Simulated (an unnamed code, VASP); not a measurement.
# Cross-check of Mg (hcp) between VASP and the unnamed code

One calculation is typed for both programs; each brings its own data sets. How far apart do they land? The cell is taken from a series of runs on this material, whose earlier steps may have relaxed, scaled, displaced or heated it; both programs get it as it stands.

Method: plane waves, with VASP 6.6.1 beside it; r2SCANh with an exact-exchange share of 0.1, in the unnamed code.

### 1. Set-up

It takes space group P6_3/mmc (No. 194, hexagonal). The conventional cell has a = 3.179 Å, b = 3.179 Å, c = 5.164 Å, α = 90.00°, β = 90.00°, γ = 120.00°. Mg has 12 Mg at 3.17 to 3.18 Å nearest.

Structure file:

```cif
data_structure
_symmetry_space_group_name_H-M 'P6_3/mmc'
_symmetry_Int_Tables_number 194
_cell_length_a 3.1792
_cell_length_b 3.1792
_cell_length_c 5.1637
_cell_angle_alpha 90.000
_cell_angle_beta 90.000
_cell_angle_gamma 120.000
_cell_volume 45.20
loop_
_atom_site_label
_atom_site_type_symbol
_atom_site_symmetry_multiplicity
_atom_site_Wyckoff_symbol
_atom_site_fract_x
_atom_site_fract_y
_atom_site_fract_z
_atom_site_occupancy
Mg1 Mg 2 c 0.33333 0.66667 0.25000 1
```

### 2. The unnamed code: single point, r2SCANh with an exact-exchange share of 0.1

The unnamed code runs on its PAW soft_1 files.

A single point takes one fixed geometry, so differences don't come from the geometry; what else differs is listed under the comparison.

Contents of input.yaml:

```yaml
crystal:
  lattice:
    - [3.1792161383, 0.0, 0.0]
    - [-1.5896080691, 2.7532819399, 0.0]
    - [0.0, 0.0, 5.1636996085]
  atoms:
    - { symbol: Mg, position: [0.3333333333, 0.6666666667, 0.25] }
    - { symbol: Mg, position: [0.6666666667, 0.3333333333, 0.75] }
basis:
  ecutwfc: 500
  xc_grid: 2
hamiltonian:
  xc: r2scanh
  pseudopotentials: { kind: paw, paw: { folder: soft_1 } }
kpoints:
  mp_grid: { grid: [8, 8, 5] }
scf:
  occupations: { method: fermi_dirac, width: 0.05 }
  max_iter: 150
output:
  forces: true
  stress: true
checkpoint:
  write: "../Mg.r2scanh.run"
  compress: false
  write_wavefunctions: false
  write_every: 100000
```

Run with:

```console
dft run input.yaml --threads 4 --pin off --max-ram 13189MiB --backend cpu --events-out ev --progress --plain --runs-dir out
```

Numbers of over 12 decimals in the logs are rounded to 6 here.

Log:

```text
Warning: output.stress: scf.convergence.dr2_threshold = 1e-7 eV (the SCF's general default) is looser than the 2e-10 eV advised for a printed stress (1e-10 eV for each atom of the cell: 2). What an SCF threshold leaves in a stress goes as its square root, and in the free energy as the threshold itself, and one threshold admits the most on a small cell: [figures from the program's tests cut] Set scf.convergence.dr2_threshold to 2e-10 eV or tighter. The threshold is an SCF's pass mark: one that does not reach it within its budget of iterations ends unconverged, or closes short of it on a stop that the run arms, and scf.convergence.dr2_threshold's page says what that costs each kind of run
Warning: output.stress: scf.exx.energy_threshold = 1e-6 eV is looser than the 2e-8 eV advised for a stress under a hybrid functional (1e-8 eV for each atom of the cell: 2). Every SCF of the exchange loop can meet its threshold on dr2 while the loop round them stops early: no threshold on dr2 bounds what that leaves in the stress. Set scf.exx.energy_threshold to 2e-8 eV or tighter. The threshold is the loop's pass mark: a loop that does not reach it within its budget of cycles ends unconverged, and scf.exx.energy_threshold's page has the law
Engine: dft, x86_64-unknown-linux-gnu
Pseudopotentials: kind: paw
Pseudopotential: Mg, paw, valence charge 10, recommended cutoff 500 eV (meta_gga), soft_1/Mg.paw
Functional definition: r2SCANh
  parameter a = 0.1
  parameter k0 = 0.174
  parameter k1 = 0.065
  parameter a1 = 4.9479
  exchange = (1 - a)*r2scan_x(k0 = k0, k1 = k1, a1 = a1) + a*exact_x
  correlation = r2scan_c
Crystal: 2 atoms, lattice volume = 45.199 Å³
Basis set: ecut = 500 eV, 1129 PW (Γ), exchange–correlation on 48×48×80 points (8 copies of the dense FFT grid, shifted against one another)
Bands: 14, of which v1, the nominal top of the filled ones, is band 10 counted from 1 (9 counted from 0)
Symmetry: 24 space group operations
Space group: P63/mmc (ITA 194), of the structure as read, at distance tolerance 3.6e-5 Å
k-points: 30 of 320
Non-local potential: Mg, projectors of the file, l = 0: 3, l = 1: 2, l = 2: 1
PAW form: soft (Blöchl's): semilocal exchange-correlation on the pseudo side does not see the compensation charge
PAW frozen core: Mg, regenerated for the run's functional, and the local potential with it (the file was generated under x = pbe(κ = 0.804, μ = 0.219515), c = pbe(β = 0.066725))
PAW one-centre angular grid: Mg, 302 points (default); XC on 224 Gauss nodes
Initial density: superposition of atomic densities (chi_scale 0.1, normalization cell)
Initial wavefunctions: pseudopotential atomic-orbital guess
Functional: x = r2scan, c = r2scan; τ floored in thin density (d = 2e-4 eV/Å³), warm-up for x = 0.9 r2scan + 0.1 exact, c = r2scan; τ floored in thin density (d = 2e-4 eV/Å³)
iter 1 solved again at ethr=5.43e-4 eV; its pass at ethr=1.00e-1 eV (dr2=1.09e-1 eV) is discarded
SCF iter   1: F=—  HF=-3852.732765 eV  |F-HF|=—  |Δ(HF+E_count)|=         —  Δρ=1.46e-2  dr2=1.08e-1  dr2_τ=5.92e-4  ethr=5.43e-4  ⟨swp⟩=5.2  Hψ=2674  notcnv=0
preconditioner: auto → none  [insulator: Δε(μ)=0.240 eV  Ē_g=7.560 eV  σ=0.050 eV  W_gap=0.59  n_scr=8 (ndim 8)  ℏωp=11.0 eV  f_vac=0.000  D(μ)=0.66/eV (n_scr^D=2)]
SCF iter   2: F=—  HF=-3852.829232 eV  |F-HF|=—  |Δ(HF+E_count)|=   9.65e-2  Δρ=8.08e-3  dr2=3.36e-2  dr2_τ=1.16e-4  ethr=5.39e-4  ⟨swp⟩=3.2  Hψ=1025  notcnv=0  defer=1
iter 3 solved again at ethr=9.23e-7 eV; its pass at ethr=1.68e-4 eV (dr2=1.85e-4 eV) is discarded
SCF iter   3: F=—  HF=-3852.837356 eV  |F-HF|=—  |Δ(HF+E_count)|=   8.12e-3  Δρ=6.16e-4  dr2=1.85e-4  dr2_τ=6.61e-6  ethr=9.23e-7  ⟨swp⟩=4.1  Hψ=2022  notcnv=0  defer=2
SCF iter   4: F=—  HF=-3852.837317 eV  |F-HF|=—  |Δ(HF+E_count)|=   3.94e-5  Δρ=1.40e-4  dr2=1.17e-5  dr2_τ=4.85e-7  ethr=9.23e-7  ⟨swp⟩=2.5  Hψ=754  notcnv=0
SCF iter   5: F=—  HF=-3852.837316 eV  |F-HF|=—  |Δ(HF+E_count)|=   1.09e-6  Δρ=2.18e-5  dr2=2.32e-7  dr2_τ=4.30e-9  ethr=5.86e-8  ⟨swp⟩=3.0  Hψ=987  notcnv=0
SCF iter   6: F=—  HF=-3852.837316 eV  |F-HF|=—  |Δ(HF+E_count)|=   4.89e-8  Δρ=5.27e-6  dr2=1.53e-8  dr2_τ=6.57e-11  ethr=1.16e-9  ⟨swp⟩=3.2  Hψ=798  notcnv=0
SCF iter   7: F=-3852.837316 eV  HF=-3852.837316 eV  |F-HF|=7.73e-12  |Δ(HF+E_count)|=   3.14e-9  Δρ=4.78e-7  dr2=5.55e-11  dr2_τ=1.54e-12  ethr=7.65e-11  ⟨swp⟩=3.0  Hψ=846  notcnv=0
SCF 1 converged in 7 iterations: F = -3852.837316 eV  dr2 = 5.55e-11
  greatest PAW one-centre occupation: 1.000 electrons in one spin orbital (limit 2), on the Mg atom at site 1 (counted from 0), in its partial waves of l = 0
Initial density: handed on by an earlier stage of this run
Initial wavefunctions: those handed on with the density
Functional: x = 0.9 r2scan + 0.1 exact, c = r2scan; τ floored in thin density (d = 2e-4 eV/Å³)
Frozen-core exchange: fock
iter 1 solved again at ethr=1.19e-7 eV; its pass at ethr=1.00e-1 eV (dr2=2.38e-5 eV) is discarded
SCF iter   1: F=—  HF=-3852.655386 eV  |F-HF|=—  |Δ(HF+E_count)|=         —  Δρ=5.54e-4  dr2=1.08e-4  dr2_τ=2.70e-6  ethr=1.19e-7  ⟨swp⟩=6.9  Hψ=2515  notcnv=0
eigensolver tolerance schedule calibrated: the retry pair's looser diagonalisation under-reported the residual by θ = 0.64 (0.11/decade); ethr = c·dr2/N_el runs at the constant in force after the calibration composes with the one it found (an armed cap, an earlier calibration), c = 8.5e-2
preconditioner: auto → none  [metal: Δε(μ)=0.039 eV  Ē_g=8.034 eV  σ=0.050 eV  W_gap=0.19  n_scr=8 (ndim 8)  ℏωp=11.0 eV  f_vac=0.000  D(μ)=0.47/eV (n_scr^D=2)]
SCF iter   2: F=—  HF=-3852.655535 eV  |F-HF|=—  |Δ(HF+E_count)|=   1.49e-4  Δρ=2.02e-4  dr2=2.31e-5  dr2_τ=5.66e-7  ethr=1.19e-7  ⟨swp⟩=3.0  Hψ=1032  notcnv=0
SCF iter   3: F=—  HF=-3852.655563 eV  |F-HF|=—  |Δ(HF+E_count)|=   2.78e-5  Δρ=5.28e-5  dr2=2.57e-6  dr2_τ=1.71e-8  ethr=5.42e-8  ⟨swp⟩=3.0  Hψ=1032  notcnv=0
SCF iter   4: F=-3852.655566 eV  HF=-3852.655566 eV  |F-HF|=1.59e-7  |Δ(HF+E_count)|=   2.88e-6  Δρ=2.12e-5  dr2=2.24e-7  dr2_τ=1.22e-9  ethr=5.65e-9  ⟨swp⟩=3.1  Hψ=1039  notcnv=0  defer=1
SCF 2 stopped early in 4 iterations: F = -3852.655566 eV  dr2 = 2.24e-7
hybrid outer 1: dexx = +3.427e-4 eV, tail = 1.43e-6 eV
Frozen-core exchange: fock
SCF iter   1: F=—  HF=-3852.655569 eV  |F-HF|=—  |Δ(HF+E_count)|=         —  Δρ=5.30e-6  dr2=7.77e-8  dr2_τ=9.39e-11  ethr=3.58e-8  ⟨swp⟩=4.9  Hψ=1022  notcnv=0
preconditioner: auto → none  [metal: Δε(μ)=0.094 eV  Ē_g=8.035 eV  σ=0.050 eV  W_gap=0.43  n_scr=8 (ndim 8)  ℏωp=11.0 eV  f_vac=0.000  D(μ)=0.39/eV (n_scr^D=2)]
SCF iter   2: F=—  HF=-3852.655569 eV  |F-HF|=—  |Δ(HF+E_count)|=   2.04e-7  Δρ=2.91e-6  dr2=2.79e-8  dr2_τ=9.86e-11  ethr=2.83e-11  ⟨swp⟩=4.2  Hψ=1319  notcnv=0  defer=4
SCF iter   3: F=-3852.655569 eV  HF=-3852.655569 eV  |F-HF|=5.13e-10  |Δ(HF+E_count)|=   8.89e-8  Δρ=1.41e-6  dr2=1.77e-9  dr2_τ=1.42e-11  ethr=1.71e-11  ⟨swp⟩=3.3  Hψ=1024  notcnv=0  defer=6
SCF 3 converged in 3 iterations: F = -3852.655569 eV  dr2 = 1.77e-9
  Residual-converged pass: ⟨swp⟩=2.7  Hψ=740  notcnv=0  max |occ|·‖R‖ = 2.4e-6 eV (tolerance 2.4e-6 eV)  dr2=1.77e-9  dr2_τ=1.44e-11  dr2_onsite=1.84e-11  max |Δocc| = 6.9e-13
hybrid outer 2: dexx = +6.090e-7 eV, tail = 3.75e-9 eV, Δε = 2.88e-3 eV (about 2.13e-4 eV left of the loop's levels)
hybrid SCF converged: 2 outer / 7 inner (+7 warm-up), last move |dexx| = 6.09e-7 eV, tail = 3.75e-9 eV
Stability not checked: this state was not tested for a lower state beside it, because the functional holds exact exchange (a hybrid, or Hartree-Fock), whose exchange loop this test does not read (fock_operator; see scf.lower_state_search)
Free energy (F): -3852.655569 eV
Frozen-core exchange: fock
Harris-Foulkes:  -3852.655569 eV  (|F-HF|=5.13e-10)
Internal energy: -3852.652333 eV  (E = F + TS)
E sigma→0 (E₀):  -3852.653951 eV
Entropy (-TS):   -0.003236 eV (-1.618 meV/atom)
Fermi energy:    5.780725 eV
--- Per-component energies (eV) ---
  E_band       = -768.062411
  E_kinetic    = 137.329419
  E_local      = -3418.628227  (includes V_loc(G=0)·N_el)
  E_nonlocal   = 390.797642
  E_hartree    = 1166.463801
  E_xc         = -43.952168
  E_vxc        = -62.875500  (∫ρ·V_xc dr)
  E_exx        = -44.110449  (= α·E_x^exact, valence–valence)
  E_paw        = -569.506597  (= ΣΔE_a)
  E_vpaw       = -63.068168  (= ΣTr[D̂ρ^β])
  E_aug_tail   = -0.000045  (compensation charges beyond the density's cutoff)
  E_vtau       = 3.676219  (kinetic-family band-sum trace: ∫τ·v_τ [+ j·A + Jᵃ·Aᵃ] dr)
  E_ewald      = -1470.971085
  E_core_change = -0.074623  (= ΣΔE_core)
  E_smearing   = -0.003236  (= −TS)
  E_closure    = -0.000000  (closes the sum)
  Σ components = -3852.655569   (vs F -3852.655569, Δ=0.00e0)
--- Forces (eV/Å), atoms counted from 1 ---
  atom   1  Mg    -0.00000000     0.00000000     0.00000000
  atom   2  Mg     0.00000000    -0.00000000     0.00000000
  max |Σ_I F_I| component: 4.63e-18 eV/Å
--- Stress (GPa, compression-positive) ---
       -0.114834       0.000000       0.000000
        0.000000      -0.114834       0.000000
        0.000000       0.000000       0.435306
  P = ⅓ Tr σ = 0.0685 GPa (0.685 kbar)
--- Band table (eV; the first three rows and the last of 30) ---
  k-point 0: bands = [... 6 lower, -39.7551, -39.7551, -2.2421, 3.6112, 4.4040, 17.8543, 17.8543]
  k-point 1: bands = [... 6 lower, -39.7556, -39.7556, -1.9890, 1.7325, 6.8606, 16.6390, 18.0321]
  k-point 2: bands = [... 6 lower, -39.7569, -39.7569, -1.2357, 0.0127, 9.8720, 13.1677, 18.4671]
  k-point 29: bands = [... 6 lower, -39.7665, -39.7655, 4.9974, 5.1144, 6.5642, 6.6676, 8.4752]
  guard bands above this table: 1 of the run's 14 bands, where the rule asks 2: the bands that hold charge and the lowest empty level above them stay in the table. The solve was not asked for them (output.publish_guard_bands: true or output.eigenvalues: true publishes all)
```

It took 16 s on 4 threads of Intel Xeon Platinum 8259CL at 2.50GHz (Skylake/Cascade Lake), shared host; peak memory 1.4 GiB.

The column dr2 measures how far the density is from self-consistency, as an energy; F and HF (Harris–Foulkes) agree once it is small.

The run ends at a pressure of 0.07 GPa.

[end of part 1 of 2]

[Lines on the potential files, build, host, timing and source positions are cut from VASP's logs without a mark.]

[Logs are printed without paths, hosts, clocks, repeated set-up lines and the standing remarks that a program may print on its own settings, such as how far it seeks lower states.]

[Hosts, paths, dates, database ids (printed as entryN), source tags and the programs' standing remarks are cut or masked in the printed files.]

[VASP runs that did not converge can be left out without a line of their own.]
